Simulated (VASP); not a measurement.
# Y2Ti2O7 (Fd-3m) in VASP: further runs, part 2 of 2

VASP 6.6.1. Earlier steps stand in the parts before.

### 4 Single point, PBEsol (10.83 Å³/atom)

This run uses another cell than the first one, of 10.83 Å³/atom.

File INCAR:

```
PREC = Accurate
ENCUT = 520
EDIFF = 1E-6
ISMEAR = 0
SIGMA = 0.02
LREAL = Auto
LASPH = T
NELM = 80
ALGO = Normal
ISIF = 2
LWAVE = F
LCHARG = F
GGA = PS
NBANDS = 105
```

File KPOINTS:

```
Automatic mesh
0
Gamma
  4 4 4
```

File POSCAR:

```
Y2Ti2O7
1.0
    0.0000000000      4.9205932858      4.9205932858
    4.9205932858      0.0000000000      4.9205932858
    4.9205932858      4.9205932858      0.0000000000
Y Ti O
4 4 14
Direct
    0.1250000000      0.1250000000      0.1250000000
    0.6250000000      0.1250000000      0.1250000000
    0.1250000000      0.1250000000      0.6250000000
    0.1250000000      0.6250000000      0.1250000000
    0.6250000000      0.6250000000      0.6250000000
    0.1250000000      0.6250000000      0.6250000000
    0.6250000000      0.6250000000      0.1250000000
    0.6250000000      0.1250000000      0.6250000000
    0.5429169219      0.9570830781      0.9570830781
    0.7070830781      0.2929169219      0.7070830781
    0.9570830781      0.5429169219      0.5429169219
    0.2929169219      0.7070830781      0.2929169219
    0.9570830781      0.5429169219      0.9570830781
    0.7070830781      0.7070830781      0.2929169219
    0.5429169219      0.9570830781      0.5429169219
    0.2929169219      0.2929169219      0.7070830781
    0.7070830781      0.2929169219      0.2929169219
    0.9570830781      0.9570830781      0.5429169219
    0.2929169219      0.7070830781      0.7070830781
    0.5429169219      0.5429169219      0.9570830781
    0.0000000000      0.0000000000      0.0000000000
    0.2500000000      0.2500000000      0.2500000000
```

The run is started by

```bash
> cat potpaw_PBE.64/Y_sv/POTCAR potpaw_PBE.64/Ti_sv/POTCAR potpaw_PBE.64/O/POTCAR > POTCAR
> mpirun -np 1 vasp_std > vasp.out
```

It took 8.8 min on 1 thread of Intel Xeon 6975P-C (Granite Rapids), shared host; peak memory 0.48 GiB.

The run converged. Its results:

```yaml
Free_energy: -208.1992 eV
Pressure: 14.4 GPa
Largest_force: 0.031 eV/Å
Band_gap_on_the_k_mesh: 2.94 eV
```

Forces on the atoms (eV/Å):
```
Y    0.000  0.000  0.000
Y    0.000  0.000  0.000
Y    0.000  0.000  0.000
Y    0.000  0.000  0.000
Ti   0.000  0.000  0.000
Ti   0.000  0.000  0.000
Ti   0.000  0.000  0.000
Ti   0.000  0.000  0.000
O    0.031  0.000  0.000
O    0.000  0.031  0.000
O   -0.031  0.000  0.000
O    0.000 -0.031  0.000
O    0.000  0.031  0.000
O    0.000  0.000  0.031
O    0.000 -0.031  0.000
O    0.000  0.000 -0.031
O   -0.031  0.000  0.000
O    0.000  0.000  0.031
O    0.031  0.000  0.000
O    0.000  0.000 -0.031
O    0.000  0.000  0.000
O    0.000  0.000  0.000
```

Levels at points of the mesh, in eV from the valence-band top:
```tsv
k point	band 86	band 87	band 88	band 89	band 90	band 91
(0.00, 0.00, 0.00)	0.00	0.00	0.00	2.94	2.94	3.00
(0.50, 0.00, 0.00)	-0.59	-0.42	-0.42	3.18	3.18	3.25
(0.50, 0.50, 0.00)	-0.60	-0.03	-0.03	3.30	3.30	3.49
```

Caveat: the cell stands under pressure; the PAW data sets were made with another functional, which shifts forces and pressure a little. A k mesh can miss the band edges.

### 5 Single point, PBEsol (11.18 Å³/atom)

This run uses another cell than the first one, of 11.18 Å³/atom.

File INCAR:

```
PREC = Accurate ; ENCUT = 520
EDIFF = 1E-6 ; ISMEAR = 0
SIGMA = 0.02 ; LREAL = Auto
LASPH = True ; NELM = 100
ALGO = Normal ; ISIF = 2
LWAVE = False ; LCHARG = False
GGA = PS ; NBANDS = 105
```

KPOINTS is that of step 4.

File POSCAR:

```
Y2Ti2O7
1.0
    0.0000000000      4.9723928112      4.9723928112
    4.9723928112      0.0000000000      4.9723928112
    4.9723928112      4.9723928112      0.0000000000
Y Ti O
4 4 14
Direct
    0.1250000000      0.1250000000      0.1250000000
    0.6250000000      0.1250000000      0.1250000000
    0.1250000000      0.1250000000      0.6250000000
    0.1250000000      0.6250000000      0.1250000000
    0.6250000000      0.6250000000      0.6250000000
    0.1250000000      0.6250000000      0.6250000000
    0.6250000000      0.6250000000      0.1250000000
    0.6250000000      0.1250000000      0.6250000000
    0.5437668178      0.9562331822      0.9562331822
    0.7062331822      0.2937668178      0.7062331822
    0.9562331822      0.5437668178      0.5437668178
    0.2937668178      0.7062331822      0.2937668178
    0.9562331822      0.5437668178      0.9562331822
    0.7062331822      0.7062331822      0.2937668178
    0.5437668178      0.9562331822      0.5437668178
    0.2937668178      0.2937668178      0.7062331822
    0.7062331822      0.2937668178      0.2937668178
    0.9562331822      0.9562331822      0.5437668178
    0.2937668178      0.7062331822      0.7062331822
    0.5437668178      0.5437668178      0.9562331822
    0.0000000000      0.0000000000      0.0000000000
    0.2500000000      0.2500000000      0.2500000000
```

The run is started by

```bash
> cat potpaw_PBE.64/Y_sv/POTCAR potpaw_PBE.64/Ti_sv/POTCAR potpaw_PBE.64/O/POTCAR > POTCAR
> mpirun -np 1 vasp_std > vasp.out
```

Run time: 8.1 min. Hardware: 1 thread of Intel Xeon 6975P-C (Granite Rapids), shared host; peak memory 0.49 GiB.

The run converged. Its results:

* Free energy: -208.7099 eV
* Pressure: 6.8 GPa
* Largest force: 0.031 eV/Å
* Band gap on the k mesh: 2.89 eV

Forces on the atoms (eV/Å):
```
Y    0.000  0.000  0.000
Y    0.000  0.000  0.000
Y    0.000  0.000  0.000
Y    0.000  0.000  0.000
Ti   0.000  0.000  0.000
Ti   0.000  0.000  0.000
Ti   0.000  0.000  0.000
Ti   0.000  0.000  0.000
O    0.031  0.000  0.000
O    0.000  0.031  0.000
O   -0.031  0.000  0.000
O    0.000 -0.031  0.000
O    0.000  0.031  0.000
O    0.000  0.000  0.031
O    0.000 -0.031  0.000
O    0.000  0.000 -0.031
O   -0.031  0.000  0.000
O    0.000  0.000  0.031
O    0.031  0.000  0.000
O    0.000  0.000 -0.031
O    0.000  0.000  0.000
O    0.000  0.000  0.000
```

Levels at points of the mesh, in eV from the valence-band top:
| k point | band 85 | band 86 | band 87 | band 88 | band 89 | band 90 | band 91 | band 92 |
| --- | --- | --- | --- | --- | --- | --- | --- | --- |
| (0.00, 0.00, 0.00) | -0.90 | 0.00 | 0.00 | 0.00 | 2.89 | 2.89 | 2.99 | 3.13 |
| (0.50, 0.00, 0.00) | -0.54 | -0.54 | -0.40 | -0.40 | 3.12 | 3.12 | 3.23 | 3.25 |
| (0.50, 0.50, 0.00) | -0.58 | -0.58 | -0.01 | -0.01 | 3.26 | 3.26 | 3.41 | 3.41 |

Caveat: the cell stands under pressure; the PAW data sets were made with another functional, which shifts forces and pressure a little. A k mesh can miss the band edges.

### 6 Overview

```tsv
cell	gap on the mesh (eV)	pressure (GPa)	largest force (eV/Å)
a = 6.807 Å, angles 60.0°, 22 atoms, atomic positions A	3.01	33.9	0.03
a = 6.884 Å, angles 60.0°, 22 atoms, atomic positions B	2.99	23.4	0.03
a = 6.959 Å, angles 60.0°, 22 atoms, atomic positions C	2.94	14.4	0.03
a = 7.032 Å, angles 60.0°, 22 atoms, atomic positions D	2.89	6.8	0.03
```

Alike in all rows: task single point; level PBEsol; potentials or basis VASP PAW PBE potentials, release 64 (Y_sv, Ti_sv, O); no spin polarisation; k mesh 4 × 4 × 4; cutoff (eV) 520; smearing gaussian 0.02 eV.

Caveats: the cell stands under pressure; the PAW data sets were made with another functional, which shifts forces and pressure a little.

Absolute energies hang on the potentials; compare differences alone.
